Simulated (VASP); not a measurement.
Here is a VASP 6.6.1 calculation.

The input INCAR:

```
SYSTEM = AlAg
  PREC = Accurate
  ENCUT = 520
  EDIFF = 1E-6
  ISMEAR = 0
  SIGMA = 0.1
  LREAL = .FALSE.
  LASPH = .TRUE.
  NELM = 100
  ALGO = Fast
  ISIF = 2
  LWAVE = .FALSE.
  LCHARG = .FALSE.
  GGA = PS
  NBANDS = 14
```

Contents of KPOINTS:

```
Automatic mesh
0
G
  18 18 10
  0 0 0
```

Contents of POSCAR:

```
AlAg
1.0
    3.0341653691      0.0000000000      0.0000000000
   -1.5170826846      2.6276642890      0.0000000000
    0.0000000000      0.0000000000      4.3250168354
Al Ag
1 1
Direct
    0.0000000000      0.0000000000      0.5000000000
    0.6666666700      0.3333333300      0.0000000000
```

Potentials or basis: VASP PAW PBE potentials, release 64 (Al, Ag).

The run is started by

```bash
$ cat potpaw_PBE.64/Al/POTCAR potpaw_PBE.64/Ag/POTCAR > POTCAR
$ mpirun -np 1 vasp_std > vasp.out
```

Question: What does it give for the pressure?

Answer: -5.2 GPa.

Question: What does it give for the band gap on the k mesh?

Answer: None (metal or under the smearing width).

Stress tensor (GPa, compression positive):
```
-6.19  0.00  0.00
 0.00 -6.19  0.00
 0.00  0.00 -3.36
```

Caveat: the PAW data sets were made with another functional, which shifts forces and pressure a little.

The PBEsol single point behind this (2 atoms in its input) took 26 s of wall time on one MPI rank of Intel Xeon 6975P-C (Granite Rapids). The host was shared with other jobs.
